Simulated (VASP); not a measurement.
# Which magnetic order does EuAl2Ge2 take?, part 2 of 3

Aim: compare collinear orders of EuAl2Ge2. The start is a cell from a database of measured crystal structures.

VASP 6.6.1, plane waves and PAW; the level of theory is named at each step.

So far. Step 2 (Magnetic order, 5 atoms, start order ferro): The largest moment at the end is 6.72 μB, and the moments of the cell sum to 7.02 μB.

### 3. Magnetic order, 10 atoms, start order antiferro q=(0,1/2,0)

This step: PBE, DFT+U (Eu f 6 eV), spin-polarised, from moments of both signs; plane waves and PAW (Eu, Al, Ge_d) (VASP 6.6.1).

System of this step: EuAl2Ge2. It takes space group P-3m1 (No. 164, trigonal). Conventional cell: a = 4.214 Å, b = 4.214 Å, c = 7.320 Å, α = 90.00°, β = 90.00°, γ = 120.00°. Nearest to Eu lie 6 Ge at 3.13 Å. Nearest to Al lie 4 Ge at 2.53 to 2.71 Å. Ge has 4 Al at 2.53 to 2.71 Å and 3 Eu at 3.13 Å nearest. Farther neighbours are not listed.

INCAR reads:

```
SYSTEM = EuAl2Ge2
PREC = Accurate
ENCUT = 420
EDIFF = 1E-06
NELM = 150
ISMEAR = -1
SIGMA = 0.05
LREAL = .FALSE.
ALGO = Normal
GGA = PE
NBANDS = 63
ISPIN = 2
MAGMOM = 7 -7 0 0 0 0 0 0 0 0
LDAU = .TRUE.
LDAUTYPE = 2
LDAUL = 3 -1 -1
LDAUU = 6 0 0
LDAUJ = 0 0 0
LDAUPRINT = 1
LASPH = .TRUE.
LMAXMIX = 6
AMIX = 0.2
BMIX = 1E-04
AMIX_MAG = 0.8
BMIX_MAG = 1E-04
LORBIT = 11
LWAVE = .FALSE.
LCHARG = .TRUE.
KPAR = 4
```

POSCAR reads:

```
EuAl2Ge2
1.0
    4.2140000000      0.0000000000      0.0000000000
   -4.2140000000      7.2988621030      0.0000000000
    0.0000000000      0.0000000000      7.3200000000
Eu Al Ge
2 4 4
Direct
    0.0000000000      0.0000000000      0.0000000000
    0.0000000000      0.5000000000      0.0000000000
    0.3333333333      0.3333333334      0.6383000000
    0.3333333333      0.8333333333      0.6383000000
    0.6666666667      0.1666666666      0.3617000000
    0.6666666667      0.6666666666      0.3617000000
    0.3333333333      0.3333333334      0.2684000000
    0.3333333333      0.8333333333      0.2684000000
    0.6666666667      0.1666666666      0.7316000000
    0.6666666667      0.6666666666      0.7316000000
```

KPOINTS reads:

```
Automatic mesh
0
Gamma
10 5 6
0 0 0
```

The projector-augmented-wave data sets are Eu, Al and Ge_d (PBE family, release 64).

Started as:

```console
mpirun -np 4 vasp_std
```

Output:

```text
[banner, memory and clock lines left out]
running    4 mpi-ranks, on    1 nodes
 distrk:  each k-point on    1 cores,    4 groups
 distr:  one band on    1 cores,    1 groups

 POSCAR found type information on POSCAR EuAlGe
 POSCAR found :  3 types and      10 ions
 LDA part: xc-table for (Slater+PW92), standard interpolation
 POSCAR, INCAR and KPOINTS ok, starting setup
 FFT: planning ... GRIDC
 FFT: planning ... GRID_SOFT
 FFT: planning ... GRID
 WAVECAR not read
 entering main loop
       N       E                     dE             d eps       ncg     rms          rms(c)
DAV:   1     0.104139544501E+04    0.10414E+04   -0.36283E+04 32668   0.460E+03
DAV:   2     0.262326940349E+03   -0.77907E+03   -0.72895E+03 33824   0.115E+03
DAV:   3    -0.472994798176E+01   -0.26706E+03   -0.25852E+03 32167   0.304E+02
DAV:   4    -0.409709397164E+02   -0.36241E+02   -0.35762E+02 39240   0.116E+02
DAV:   5    -0.458599514596E+02   -0.48890E+01   -0.48680E+01 46432   0.401E+01    0.126E+02
DAV:   6    -0.581431067717E+02   -0.12283E+02   -0.99359E+00 46936   0.275E+01    0.527E+01
DAV:   7    -0.585636667373E+02   -0.42056E+00   -0.69549E+00 48072   0.289E+01    0.628E+01
DAV:   8    -0.585771077043E+02   -0.13441E-01   -0.85885E-01 44672   0.720E+00    0.268E+01
DAV:   9    -0.586169179288E+02   -0.39810E-01   -0.38473E-01 41656   0.551E+00    0.210E+01
DAV:  10    -0.585716008932E+02    0.45317E-01   -0.12231E-01 42047   0.535E+00    0.153E+01
DAV:  11    -0.585602426752E+02    0.11358E-01   -0.16516E-01 40015   0.578E+00    0.493E+00
DAV:  12    -0.585650172463E+02   -0.47746E-02   -0.57857E-02 43902   0.212E+00    0.338E+00
DAV:  13    -0.585633292378E+02    0.16880E-02   -0.17243E-02 41514   0.195E+00    0.113E+00
DAV:  14    -0.585637338006E+02   -0.40456E-03   -0.14181E-02 42134   0.599E-01    0.101E+00
DAV:  15    -0.585636515056E+02    0.82295E-04   -0.33781E-03 37882   0.371E-01    0.267E-01
DAV:  16    -0.585637244929E+02   -0.72987E-04   -0.21418E-03 41763   0.335E-01    0.282E-01
DAV:  17    -0.585637849978E+02   -0.60505E-04   -0.68322E-04 39607   0.164E-01    0.841E-02
DAV:  18    -0.585638153475E+02   -0.30350E-04   -0.30773E-04 39914   0.126E-01    0.561E-02
DAV:  19    -0.585638273002E+02   -0.11953E-04   -0.13317E-04 38057   0.830E-02    0.636E-02
DAV:  20    -0.585638327211E+02   -0.54209E-05   -0.57068E-05 37464   0.587E-02    0.164E-02
DAV:  21    -0.585638343899E+02   -0.16688E-05   -0.19988E-05 33599   0.352E-02    0.210E-02
DAV:  22    -0.585638348196E+02   -0.42971E-06   -0.48862E-06 23832   0.286E-02
   1 F= -.58563835E+02 E0= -.58557936E+02  d E =-.117983E-01  mag=    -0.0000
```

Run time: 18 min. Hardware: 4 MPI ranks of AMD EPYC 7R43, shared host; peak memory 5.3 GiB; 71 min of CPU time.

Parts of OUTCAR (step 3):

```text
  LATTYP: Found a simple orthorhombic cell.
 ALAT       =     4.2140000000
 B/A-ratio  =     1.7320508075
 C/A-ratio  =     1.7370669198

 Subroutine GETGRP returns: Found  4 space group operations
 (whereof  4 operations were pure point group operations)

The static configuration has the point symmetry C_2h.

 Found     96 irreducible k-points:

   k-points           NKPTS =     96   k-points in BZ     NKDIM =     96   number of bands    NBANDS=     63

   dimension x,y,z NGX =    28 NGY =   56 NGZ =   50
   dimension x,y,z NGXF=    56 NGYF=  112 NGZF=  100

   ENCUT  =  420.0 eV  30.87 Ry    5.56 a.u.   7.04 14.08 12.23*2*pi/ulx,y,z

   NELECT =     102.0000    total number of electrons

atom =   1  type =  1  l = 3

 onsite density matrix

spin component  1

  0.9713 -0.0000 -0.0001 -0.0011  0.0000  0.0001 -0.0000
 -0.0000  0.9714  0.0000 -0.0000  0.0027 -0.0000 -0.0003
 -0.0001  0.0000  0.9720 -0.0000 -0.0000  0.0022  0.0000
 -0.0011 -0.0000 -0.0000  0.9738  0.0000 -0.0000  0.0000
  0.0000  0.0027 -0.0000  0.0000  0.9713  0.0000  0.0004
  0.0001 -0.0000  0.0022 -0.0000  0.0000  0.9717 -0.0000
 -0.0000 -0.0003  0.0000  0.0000  0.0004 -0.0000  0.9760

spin component  2

  0.0008 -0.0000  0.0000  0.0006  0.0000 -0.0000 -0.0000
 -0.0000  0.0017 -0.0000 -0.0000 -0.0002  0.0000  0.0000
  0.0000 -0.0000  0.0009 -0.0000  0.0000 -0.0002  0.0000
  0.0006 -0.0000 -0.0000  0.0008  0.0000 -0.0000 -0.0000
  0.0000 -0.0002  0.0000  0.0000  0.0009 -0.0000  0.0000
 -0.0000  0.0000 -0.0002 -0.0000 -0.0000  0.0017 -0.0000
 -0.0000  0.0000  0.0000 -0.0000  0.0000 -0.0000  0.0005

 occupancies and eigenvectors

  o =  0.0002  v =  0.0000  0.0000  0.0000  0.0000  0.0000  0.0000  0.0000 -0.7021  0.0000  0.0102  0.7120  0.0000  0.0003 -0.0000      0.0000  0.0000  0.0000  0.0000  0.0000  0.0000  0.0000  0.0000  0.0000  0.0000  0.0000  0.0000  0.0000  0.0000
  o =  0.0005  v =  0.0000  0.0000  0.0000  0.0000  0.0000  0.0000  0.0000  0.0000 -0.0153 -0.0000  0.0000 -0.0459  0.0000  0.9988      0.0000  0.0000  0.0000  0.0000  0.0000  0.0000  0.0000  0.0000  0.0000  0.0000  0.0000  0.0000  0.0000  0.0000
  o =  0.0009  v =  0.0000  0.0000  0.0000  0.0000  0.0000  0.0000  0.0000  0.0000  0.2710  0.0000 -0.0000  0.9614  0.0000  0.0484      0.0000  0.0000  0.0000  0.0000  0.0000  0.0000  0.0000  0.0000  0.0000  0.0000  0.0000  0.0000  0.0000  0.0000
  o =  0.0009  v =  0.0000  0.0000  0.0000  0.0000  0.0000  0.0000  0.0000 -0.0110 -0.0000 -0.9681  0.0031  0.0000 -0.2504 -0.0000      0.0000  0.0000  0.0000  0.0000  0.0000  0.0000  0.0000  0.0000  0.0000  0.0000  0.0000  0.0000  0.0000  0.0000
  o =  0.0014  v =  0.0000  0.0000  0.0000  0.0000  0.0000  0.0000  0.0000  0.7109  0.0000 -0.0186  0.7013 -0.0000  0.0494 -0.0000      0.0000  0.0000  0.0000  0.0000  0.0000  0.0000  0.0000  0.0000  0.0000  0.0000  0.0000  0.0000  0.0000  0.0000
  o =  0.0018  v =  0.0000  0.0000  0.0000  0.0000  0.0000  0.0000  0.0000 -0.0390 -0.0000 -0.2497 -0.0352  0.0000  0.9669 -0.0000      0.0000  0.0000  0.0000  0.0000  0.0000  0.0000  0.0000  0.0000  0.0000  0.0000  0.0000  0.0000  0.0000  0.0000
  o =  0.0018  v =  0.0000  0.0000  0.0000  0.0000  0.0000  0.0000  0.0000 -0.0000  0.9625 -0.0000 -0.0000 -0.2714  0.0000  0.0023      0.0000  0.0000  0.0000  0.0000  0.0000  0.0000  0.0000  0.0000  0.0000  0.0000  0.0000  0.0000  0.0000  0.0000
  o =  0.9686  v = -0.0000  0.6977  0.0000 -0.0000 -0.7135  0.0000  0.0638  0.0000  0.0000  0.0000  0.0000  0.0000  0.0000  0.0000      0.0000  0.0000  0.0000  0.0000  0.0000  0.0000  0.0000  0.0000  0.0000  0.0000  0.0000  0.0000  0.0000  0.0000
  o =  0.9696  v = -0.1119  0.0000 -0.6745 -0.0321 -0.0000  0.7290  0.0000  0.0000  0.0000  0.0000  0.0000  0.0000  0.0000  0.0000      0.0000  0.0000  0.0000  0.0000  0.0000  0.0000  0.0000  0.0000  0.0000  0.0000  0.0000  0.0000  0.0000  0.0000
  o =  0.9709  v =  0.9274  0.0000 -0.0700  0.3555 -0.0000  0.0933  0.0000  0.0000  0.0000  0.0000  0.0000  0.0000  0.0000  0.0000      0.0000  0.0000  0.0000  0.0000  0.0000  0.0000  0.0000  0.0000  0.0000  0.0000  0.0000  0.0000  0.0000  0.0000
  o =  0.9740  v =  0.0000 -0.7160 -0.0000 -0.0000 -0.6975 -0.0000  0.0299  0.0000  0.0000  0.0000  0.0000  0.0000  0.0000  0.0000      0.0000  0.0000  0.0000  0.0000  0.0000  0.0000  0.0000  0.0000  0.0000  0.0000  0.0000  0.0000  0.0000  0.0000
  o =  0.9740  v =  0.0571  0.0000 -0.7297 -0.1163  0.0000 -0.6714 -0.0000  0.0000  0.0000  0.0000  0.0000  0.0000  0.0000  0.0000      0.0000  0.0000  0.0000  0.0000  0.0000  0.0000  0.0000  0.0000  0.0000  0.0000  0.0000  0.0000  0.0000  0.0000
  o =  0.9742  v = -0.3524  0.0000 -0.0881  0.9269  0.0000 -0.0948 -0.0000  0.0000  0.0000  0.0000  0.0000  0.0000  0.0000  0.0000      0.0000  0.0000  0.0000  0.0000  0.0000  0.0000  0.0000  0.0000  0.0000  0.0000  0.0000  0.0000  0.0000  0.0000
  o =  0.9760  v =  0.0000 -0.0232  0.0000 -0.0000  0.0665  0.0000  0.9975  0.0000  0.0000  0.0000  0.0000  0.0000  0.0000  0.0000      0.0000  0.0000  0.0000  0.0000  0.0000  0.0000  0.0000  0.0000  0.0000  0.0000  0.0000  0.0000  0.0000  0.0000

atom =   2  type =  1  l = 3

 onsite density matrix

spin component  1

  0.0008  0.0000  0.0000  0.0006 -0.0000 -0.0000 -0.0000
  0.0000  0.0017 -0.0000 -0.0000 -0.0002  0.0000  0.0000
  0.0000 -0.0000  0.0009 -0.0000  0.0000 -0.0002  0.0000
[...]
o =  0.9740  v =  0.0000  0.0000  0.0000  0.0000  0.0000  0.0000  0.0000  0.0000  0.7160  0.0000 -0.0000  0.6975  0.0000 -0.0299      0.0000  0.0000  0.0000  0.0000  0.0000  0.0000  0.0000  0.0000  0.0000  0.0000  0.0000  0.0000  0.0000  0.0000
  o =  0.9740  v =  0.0000  0.0000  0.0000  0.0000  0.0000  0.0000  0.0000  0.0571  0.0000 -0.7297 -0.1163  0.0000 -0.6714 -0.0000      0.0000  0.0000  0.0000  0.0000  0.0000  0.0000  0.0000  0.0000  0.0000  0.0000  0.0000  0.0000  0.0000  0.0000
  o =  0.9742  v =  0.0000  0.0000  0.0000  0.0000  0.0000  0.0000  0.0000 -0.3524  0.0000 -0.0881  0.9269  0.0000 -0.0948 -0.0000      0.0000  0.0000  0.0000  0.0000  0.0000  0.0000  0.0000  0.0000  0.0000  0.0000  0.0000  0.0000  0.0000  0.0000
  o =  0.9760  v =  0.0000  0.0000  0.0000  0.0000  0.0000  0.0000  0.0000  0.0000 -0.0232  0.0000 -0.0000  0.0665  0.0000  0.9975      0.0000  0.0000  0.0000  0.0000  0.0000  0.0000  0.0000  0.0000  0.0000  0.0000  0.0000  0.0000  0.0000  0.0000

 E-fermi :   4.9682

 spin component 1
 k-point     1 :       0.0000    0.0000    0.0000
  band No.  band energies     occupation
    ...
     45       3.7200      1.00000
     46       3.7366      1.00000
     47       3.7441      1.00000
     48       3.8163      1.00000
     49       4.7581      0.98524
     50       4.9835      0.42398
     51       5.2340      0.00488
     52       5.2376      0.00455
     53       5.7591      0.00000
     54       6.1570      0.00000
    ...

 k-point     2 :       0.1000    0.0000    0.0000
  band No.  band energies     occupation
    ...
     46       3.7409      1.00000
     47       3.7726      1.00000
     48       3.7772      1.00000
     49       4.3352      1.00000
     50       4.9267      0.69622
     51       5.1610      0.02068
     52       5.5560      0.00001
     53       6.0447      0.00000
     54       6.2772      0.00000
     55       7.0373      0.00000
    ...

 k-point     3 :       0.2000    0.0000    0.0000
  band No.  band energies     occupation
    ...
     47       3.7558      1.00000
     48       3.7910      1.00000
     49       3.8678      1.00000
     50       4.4072      0.99999
     51       4.7175      0.99339
     52       5.7405      0.00000
     53       6.7993      0.00000
     54       6.9776      0.00000
     55       7.2024      0.00000
     56       7.3681      0.00000
    ...

 k-point     4 :       0.3000    0.0000    0.0000
  band No.  band energies     occupation
    ...
     47       3.7489      1.00000
     48       3.7923      1.00000
     49       3.8244      1.00000
     50       3.9996      1.00000
     51       4.1459      1.00000
     52       5.2397      0.00436
     53       6.8492      0.00000
     54       7.0159      0.00000
     55       7.3639      0.00000
     56       7.6250      0.00000
    ...

  Total        2.6678751      2.6939400     -0.3754765      0.0000000      0.0060739      0.0000000
  in kB       18.9852059     19.1706895     -2.6719759      0.0000000      0.0432235      0.0000000
  external PRESSURE =      11.8279732 kB  Pullay stress =       0.0000000 kB

  energy-cutoff  :      420.00
  volume of cell :      225.14
      direct lattice vectors                 reciprocal lattice vectors
     4.214000000  0.000000000  0.000000000     0.237304224  0.137007658  0.000000000
    -4.214000000  7.298862103  0.000000000     0.000000000  0.137007658  0.000000000
     0.000000000  0.000000000  7.320000000     0.000000000  0.000000000  0.136612022

 POSITION                                       TOTAL-FORCE (eV/Angst)
 -----------------------------------------------------------------------------------
      0.00000      0.00000      0.00000         0.000000     -0.000000     -0.000000
     -2.10700      3.64943      0.00000        -0.000000     -0.000000     -0.000000
     -0.00000      2.43295      4.67236        -0.000000     -0.001504     -0.423670
     -2.10700      6.08239      4.67236        -0.000000     -0.001504     -0.423670
      2.10700      1.21648      2.64764        -0.000000      0.001504      0.423670
      0.00000      4.86591      2.64764        -0.000000      0.001504      0.423670
     -0.00000      2.43295      1.96469         0.000000      0.000722      0.023864
     -2.10700      6.08239      1.96469         0.000000      0.000722      0.023864
      2.10700      1.21648      5.35531        -0.000000     -0.000722     -0.023864
      0.00000      4.86591      5.35531        -0.000000     -0.000722     -0.023864
 -----------------------------------------------------------------------------------
    total drift:                               -0.000000      0.000000      0.000000

  FREE ENERGIE OF THE ION-ELECTRON SYSTEM (eV)
  ---------------------------------------------------
  free  energy   TOTEN  =       -58.5638348196 eV

  energy  without entropy=      -58.5520364919  energy(sigma->0) =      -58.55793566

 total charge
# of ion       s       p       d       f       tot
--------------------------------------------------
    1        2.036   5.765   0.302   6.807  14.910
    2        2.036   5.765   0.302   6.807  14.910
    3        0.405   0.350   0.000   0.000   0.755
    4        0.405   0.350   0.000   0.000   0.755
    5        0.405   0.350   0.000   0.000   0.755
    6        0.405   0.350   0.000   0.000   0.755
    7        1.131   1.369   9.985   0.000  12.485
    8        1.131   1.369   9.985   0.000  12.485
    9        1.131   1.369   9.985   0.000  12.485
   10        1.131   1.369   9.985   0.000  12.485
--------------------------------------------------
tot         10.216  18.404  40.545  13.614  82.779

 magnetization (x)
# of ion       s       p       d       f       tot
--------------------------------------------------
    1       -0.012  -0.114   0.061   6.793   6.727
    2        0.012   0.114  -0.061  -6.793  -6.727
    3        0.000  -0.001   0.000   0.000  -0.001
    4       -0.000   0.001   0.000   0.000   0.001
    5       -0.000   0.001   0.000   0.000   0.001
    6        0.000  -0.001   0.000   0.000  -0.001
    7        0.002   0.002  -0.001   0.000   0.003
    8       -0.002  -0.002   0.001   0.000  -0.003
    9       -0.002  -0.002   0.001   0.000  -0.003
   10        0.002   0.002  -0.001   0.000   0.003
--------------------------------------------------
tot          0.000   0.000   0.000   0.000   0.000

[... 6 further parts left out ...]
```

The magnetic state follows from one typed start and may not be the lowest.

Numbers from this step:

| Property | Result |
| --- | --- |
| electrons | 102 |
| free energy (TOTEN) | -58.5638 eV |
| energy at zero smearing | -58.5579 eV |
| Fermi energy | 4.968 eV |

Spin moment in the PAW sphere by atom:

```tsv
atom	spin moment in the PAW sphere (μB)
Eu1	6.73
Eu2	-6.73
Al3	0.00
Al4	0.00
Al5	0.00
Al6	0.00
Ge7	0.00
Ge8	0.00
Ge9	0.00
Ge10	0.00
```

Force by atom:

```tsv
atom	x (eV/Å)	y (eV/Å)	z (eV/Å)	size
Eu1	0.000	0.000	0.000	0.000
Eu2	0.000	0.000	0.000	0.000
Al3	0.000	-0.002	-0.424	0.424
Al4	0.000	-0.002	-0.424	0.424
Al5	0.000	0.002	0.424	0.424
Al6	0.000	0.002	0.424	0.424
Ge7	0.000	0.001	0.024	0.024
Ge8	0.000	0.001	0.024	0.024
Ge9	0.000	-0.001	-0.024	0.024
Ge10	0.000	-0.001	-0.024	0.024
```

Spin density in the bc plane at fractional x = 0.333, with atoms of Al and Ge within 0.2 Å of it.

Ten even steps from '0' (-3.79 × 1e-2 e/Å³) to '9' (3.74 × 1e-2 e/Å³), each cell a mean:
```
799865554443200134455556
677765554443322334445556
666655554444433344445555
555555555444444444445555
555555555544444444444555
455555555555554455544444
444444455555555555555444
554444455554455555555555
554444555544445555544555
555445555544445555444555
555555555544445544444555
555555555444445544455555
555554444555544555555545
455544444555544455555444
555554444555444445555444
555555555554444444454445
555555555544444444444555
666665554444333344445556
788765554443211234445556
799865554443200134455566
```
Columns run along b (8.4 Å), rows up along c (7.3 Å). Atoms in or near the plane, at fractional coordinates: Al at (0.33, 0.64), Al at (0.83, 0.64), Ge at (0.33, 0.27), Ge at (0.83, 0.27).

Valence density in the bc plane at fractional x = 0.333, with atoms of Al and Ge within 0.2 Å of it. It is the smooth field of the valence electrons, not physical close to the nuclei.

Ten steps, logarithmic in the rise over the least value, from '0' (0 e/Å³) to '9' (16 e/Å³), each cell a mean:
```
111100000000111100000000
011100000000011100000000
111100000000111100000000
111111100011111111100011
111111111111111111111111
111111110111111111110111
111111100011111111100011
111111100011111111100011
000011111111000011111111
000001111111000001111111
000001112111000001112111
100011222211100011222211
111112356421111112355421
111112689742111112589742
111113699842111113699852
100112588732100112588732
100011245321100011245321
000001122111000001122111
111100011100111100011100
111100000000111100000000
```
Columns run along b (8.4 Å), rows up along c (7.3 Å). Atoms in or near the plane, at fractional coordinates: Al at (0.33, 0.64), Al at (0.83, 0.64), Ge at (0.33, 0.27), Ge at (0.83, 0.27).

The largest moment at the end is 6.73 μB, and the moments of the cell sum to 0.00 μB.

(Part 2 of 3 ends here.)

[Lines on the potential files, build, host, timing and source positions are cut from VASP's logs without a mark.]

[Logs are printed without paths, hosts, clocks, repeated set-up lines and the standing remarks that a program may print on its own settings, such as how far it seeks lower states.]

[Hosts, paths, dates, database ids (printed as entryN), source tags and the programs' standing remarks are cut or masked in the printed files.]

[Runs that stopped without an error message from VASP are left out.]

[In band tables of VASP the shares of atoms and orbitals are scaled to a sum of 1 inside the atoms' spheres.]
